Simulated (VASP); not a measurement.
# YRh (Pm-3m) in VASP: notebook, part 2 of 2

VASP 6.6.1. The steps go on from the part before.

### 4 Single point, PBEsol

This run uses another cell than the first one, of 19.97 Å³/atom, 1.063 times its volume.

INCAR reads:

```
  ALGO = Normal
  EDIFF = 1E-6
  ENCUT = 520
  GGA = PS
  ISIF = 2
  ISMEAR = -1
  LASPH = True
  LCHARG = True
  LELF = True
  LREAL = False
  LVHAR = True
  LWAVE = False
  NBANDS = 20
  NELM = 100
  PREC = Accurate
  SIGMA = 0.1
```

KPOINTS reads:

```
k-points
0
Gamma
  9 9 9
```

POSCAR reads:

```
YRh
1.0
    3.4183190200      0.0000000000      0.0000000000
    0.0000000000      3.4183190200      0.0000000000
    0.0000000000      0.0000000000      3.4183190200
Y Rh
1 1
Direct
    0.5000000000      0.5000000000      0.5000000000
    0.0000000000      0.0000000000      0.0000000000
```

Potentials or basis: VASP PAW PBE potentials, release 64 (Y_sv, Rh_pv).

Launch:

```bash
> cat potpaw_PBE.64/Y_sv/POTCAR potpaw_PBE.64/Rh_pv/POTCAR > POTCAR
> mpirun -np 1 vasp_std > vasp.out
```

OUTCAR:

```text
EDIFF = 1E-6
   ENCUT = 520
   GGA = PS
   ISIF = 2
   ISMEAR = -1
   LASPH = True
   LREAL = False
   NELM = 100
   PREC = Accurate

 ion  position               nearest neighbor table
   1  0.500  0.500  0.500-   2 2.96   2 2.96   2 2.96   2 2.96   2 2.96   2 2.96   2 2.96   2 2.96

   2  0.000  0.000  0.000-   1 2.96   1 2.96   1 2.96   1 2.96   1 2.96   1 2.96   1 2.96   1 2.96

  LATTYP: Found a simple cubic cell.
 ALAT       =     3.4183190200

  Lattice vectors:

 A1 = (   3.4183190200,   0.0000000000,   0.0000000000)
 A2 = (   0.0000000000,   3.4183190200,   0.0000000000)
 A3 = (   0.0000000000,   0.0000000000,   3.4183190200)

Analysis of symmetry for initial positions (statically):
=====================================================================
 Subroutine PRICEL returns:
 Original cell was already a primitive cell.

 Routine SETGRP: Setting up the symmetry group for a
 simple cubic supercell.

 Subroutine GETGRP returns: Found 48 space group operations
 (whereof 48 operations were pure point group operations)
 out of a pool of 48 trial point group operations.

The static configuration has the point symmetry O_h .

Analysis of symmetry for dynamics (positions and initial velocities):
=====================================================================
 Subroutine PRICEL returns:
 Original cell was already a primitive cell.

 Routine SETGRP: Setting up the symmetry group for a
 simple cubic supercell.

 Subroutine GETGRP returns: Found 48 space group operations
 (whereof 48 operations were pure point group operations)
 out of a pool of 48 trial point group operations.

The dynamic configuration has the point symmetry O_h .

 Subroutine INISYM returns: Found 48 space group operations
 (whereof 48 operations are pure point group operations),
 and found     1 'primitive' translations

----------------------------------------------------------------------------------------

                                     Primitive cell

  volume of cell :      39.9427

  direct lattice vectors                    reciprocal lattice vectors
     3.418319020  0.000000000  0.000000000     0.292541449  0.000000000  0.000000000
     0.000000000  3.418319020  0.000000000     0.000000000  0.292541449  0.000000000
     0.000000000  0.000000000  3.418319020     0.000000000  0.000000000  0.292541449

  length of vectors
     3.418319020  3.418319020  3.418319020     0.292541449  0.292541449  0.292541449

  position of ions in fractional coordinates (direct lattice)
     0.500000000  0.500000000  0.500000000
     0.000000000  0.000000000  0.000000000

  ion indices of the primitive-cell ions
   primitive index   ion index
                 1           1
                 2           2

----------------------------------------------------------------------------------------

 KPOINTS: k-points

Automatic generation of k-mesh.
 Grid dimensions read from file:
 generate k-points for:    9    9    9

 Generating k-lattice:

  Cartesian coordinates                     Fractional coordinates (reciprocal lattice)
     0.032504605  0.000000000  0.000000000     0.111111111  0.000000000  0.000000000
     0.000000000  0.032504605  0.000000000     0.000000000  0.111111111  0.000000000
     0.000000000  0.000000000  0.032504605     0.000000000  0.000000000  0.111111111

  Length of vectors
     0.032504605  0.032504605  0.032504605

  Shift w.r.t. Gamma in fractional coordinates (k-lattice)
     0.000000000  0.000000000  0.000000000

 Subroutine IBZKPT returns following result:
 ===========================================

 Found     35 irreducible k-points:

 Following reciprocal coordinates:
            Coordinates               Weight
  0.000000  0.000000  0.000000      1.000000
  0.111111  0.000000  0.000000      6.000000
  0.222222  0.000000  0.000000      6.000000
  0.333333  0.000000  0.000000      6.000000
  0.444444  0.000000  0.000000      6.000000
  0.111111  0.111111  0.000000     12.000000
[... 16 lines left out ...]
  0.333333  0.333333  0.111111     24.000000
  0.444444  0.333333  0.111111     48.000000
 [... further k-points ...]
   k-points           NKPTS =     35   k-points in BZ     NKDIM =     35   number of bands    NBANDS=     20
   number of dos      NEDOS =    301   number of ions     NIONS =      2
   total plane-waves  NPLWV =  21952
   dimension x,y,z NGX =    28 NGY =   28 NGZ =   28
   dimension x,y,z NGXF=    56 NGYF=   56 NGZF=   56
   ions per type =               1   1
   NGX,Y,Z   is equivalent  to a cutoff of  13.62, 13.62, 13.62 a.u.
   NGXF,Y,Z  is equivalent  to a cutoff of  27.23, 27.23, 27.23 a.u.
 SYSTEM =  unknown system
   PREC   = accura    normal or accurate (medium, high low for compatibility)
   ISTART =      0    job   : 0-new  1-cont  2-samecut
   ICHARG =      2    charge: 1-file 2-atom 10-const
   ISPIN  =      1    spin polarized calculation?
   LNONCOLLINEAR =      F non collinear calculations
   LSORBIT =      F    spin-orbit coupling
   LASPH  =      T    aspherical Exc in radial PAW
   ENCUT  =  520.0 eV  38.22 Ry    6.18 a.u.   6.36  6.36  6.36*2*pi/ulx,y,z
   NELM   =    100;   NELMIN=  2; NELMDL= -5     # of ELM steps
   EDIFF  = 0.1E-05   stopping-criterion for ELM
   LREAL  =      F    real-space projection
   EDIFFG = 0.1E-04   stopping-criterion for IOM
   NSW    =      0    number of steps for IOM
   IBRION =     -1    ionic relax: 0-MD 1-quasi-New 2-CG
   NFREE  =      0    steps in history (QN), initial steepest desc. (CG)
   ISIF   =      2    stress and relaxation
   ISYM   =      2    0-nonsym 1-usesym 2-fastsym
   POTIM  = 0.5000    time-step for ionic-motion
   TEBEG  =    0.0;   TEEND  =   0.0 temperature during run
   PSTRESS=    0.0 pullay stress
   NELECT =      26.0000    total number of electrons
   NUPDOWN=      -1.0000    fix difference up-down
   EMIN   =  10.00;   EMAX   =-10.00  energy-range for DOS
   EFERMI =   0.00;   METHOD = LEGACY
   ISMEAR =    -1;   SIGMA  =   0.10  broadening in eV -4-tet -1-fermi 0-gaus
   EFERMI_NEDOS =   21; number of points for ismear=-14 and -15
   IALGO  =     38    algorithm
   IMIX   =      4    mixing-type and parameters
     AMIX     =   0.40;   BMIX     =  1.00
     AMIX_MAG =   1.60;   BMIX_MAG =  1.00
  volume/ion in A,a.u.               =      19.97       134.77
  Fermi-wavevector in a.u.,A,eV,Ry     =   1.418796  2.681136 27.388292  2.012983
  Thomas-Fermi vector in A             =   2.539884
   LORBIT       =      0    0 simple, 1 ext, 2 COOP (PROOUT), +10 PAW based schemes
   GGA     = PS    functional components
   LHFCALC =     F    Hartree Fock is set to
   AEXX    =    0.0000 exact exchange contribution
   IVDW    =     0    specifies the selected vdW correction
   LEPSILON=     F    determine dielectric tensor
   LRPA    =     F    only Hartree local field effects (RPA)
 non-spin polarized calculation
  energy-cutoff  :      520.00
  volume of cell :       39.94
 maximum number of plane-waves:      1089
 NGX is ok and might be reduce to    28
   NGX = 13   NGY = 13   NGZ = 13

 number of electron      26.0000003 magnetization

 Free energy of the ion-electron system (eV)
  ---------------------------------------------------
  ext. energy  EPLUGINS =         0.00000000
  ---------------------------------------------------
  free energy    TOTEN  =       -16.58851596 eV

  energy without entropy =      -16.56613046  energy(sigma->0) =      -16.57732321

 E-fermi :   6.4709     XC(G=0): -11.7904

 val. band max:        6.2741735769   @ k =   0.4444   0.4444   0.4444
 cond. band min:       6.4922563928   @ k =   0.4444   0.4444   0.1111
 fundamental gap:      0.2180828158
 Fermi energy:         6.4708791466

 k-point     1 :       0.0000    0.0000    0.0000
  band No.  band energies     occupation
      1     -39.3712      2.00000
      2     -39.3712      2.00000
      3     -39.3712      2.00000
      4     -35.5873      2.00000
      5     -15.4165      2.00000
      6     -15.4165      2.00000
[... 12 lines left out ...]
     19      14.3548      0.00000
     20      14.3548      0.00000

 k-point     2 :       0.1111    0.0000    0.0000
  band No.  band energies     occupation
      1     -39.3754      2.00000
      2     -39.3709      2.00000
      3     -39.3709      2.00000
      4     -35.5810      2.00000
      5     -15.4835      2.00000
      6     -15.4130      2.00000
[... 498 lines left out ...]
 k-point    24 :       0.4444    0.3333    0.1111
  band No.  band energies     occupation
      1     -39.3988      2.00000
      2     -39.3904      2.00000
      3     -39.3700      2.00000
      4     -35.5085      2.00000
      5     -15.8609      2.00000
      6     -15.7387      2.00000
[... 12 lines left out ...]
     19      13.6393      0.00000
     20      16.7279      0.00000

 [... further k-points ...]
[... 5 lines left out ...]
  --------------------------------------------------------------------------------------
  -------------------------------------------------------------------------------------
  Total       -0.9130308     -0.9130308     -0.9130308     -0.0000000     -0.0000000      0.0000000
  in kB      -36.6233652    -36.6233652    -36.6233652     -0.0000000     -0.0000000      0.0000000
  external PRESSURE =     -36.6233652 kB  Pullay stress =       0.0000000 kB

 VOLUME and BASIS-vectors are now :
 -----------------------------------------------------------------------------
  energy-cutoff  :      520.00
  volume of cell :       39.94
      direct lattice vectors                 reciprocal lattice vectors
     3.418319020  0.000000000  0.000000000     0.292541449  0.000000000  0.000000000
     0.000000000  3.418319020  0.000000000     0.000000000  0.292541449  0.000000000
     0.000000000  0.000000000  3.418319020     0.000000000  0.000000000  0.292541449

 POSITION                                       TOTAL-FORCE (eV/Angst)
 -----------------------------------------------------------------------------------
      1.70916      1.70916      1.70916         0.000000      0.000000      0.000000
      0.00000      0.00000      0.00000         0.000000      0.000000      0.000000
 -----------------------------------------------------------------------------------
    total drift:                               -0.000000      0.000000      0.000000

  FREE ENERGIE OF THE ION-ELECTRON SYSTEM (eV)
  ---------------------------------------------------
  free  energy   TOTEN  =       -16.5885159593 eV

  energy  without entropy=      -16.5661304570  energy(sigma->0) =      -16.57732321
```

Run time: 13 s. Hardware: 1 thread of Intel Xeon 6975P-C (Granite Rapids), shared host; peak memory 0.19 GiB.

Results:

* Free energy: -16.5885 eV
* Pressure: -3.7 GPa
* Band gap on the k mesh: none (metal or under the smearing width)

Caveat: the PAW data sets were made with another functional, which shifts forces and pressure a little.

### 5 Summary

| cell | gap on the mesh (eV) | pressure (GPa) |
| --- | --- | --- |
| Pm-3m, 18.78 Å³/atom | none | 3.7 |
| Pm-3m, 19.38 Å³/atom | none | -0.3 |
| Pm-3m, 19.97 Å³/atom | none | -3.7 |

Alike in all rows: task single point; level PBEsol; potentials or basis VASP PAW PBE potentials, release 64 (Y_sv, Rh_pv); no spin polarisation; k mesh 9 × 9 × 9; cutoff (eV) 520; smearing fermi-dirac 0.1 eV.

Every run on the cell as given and a fine mesh finds a metal.

Caveats: the PAW data sets were made with another functional, which shifts forces and pressure a little.

Absolute energies hang on the potentials; compare differences alone.
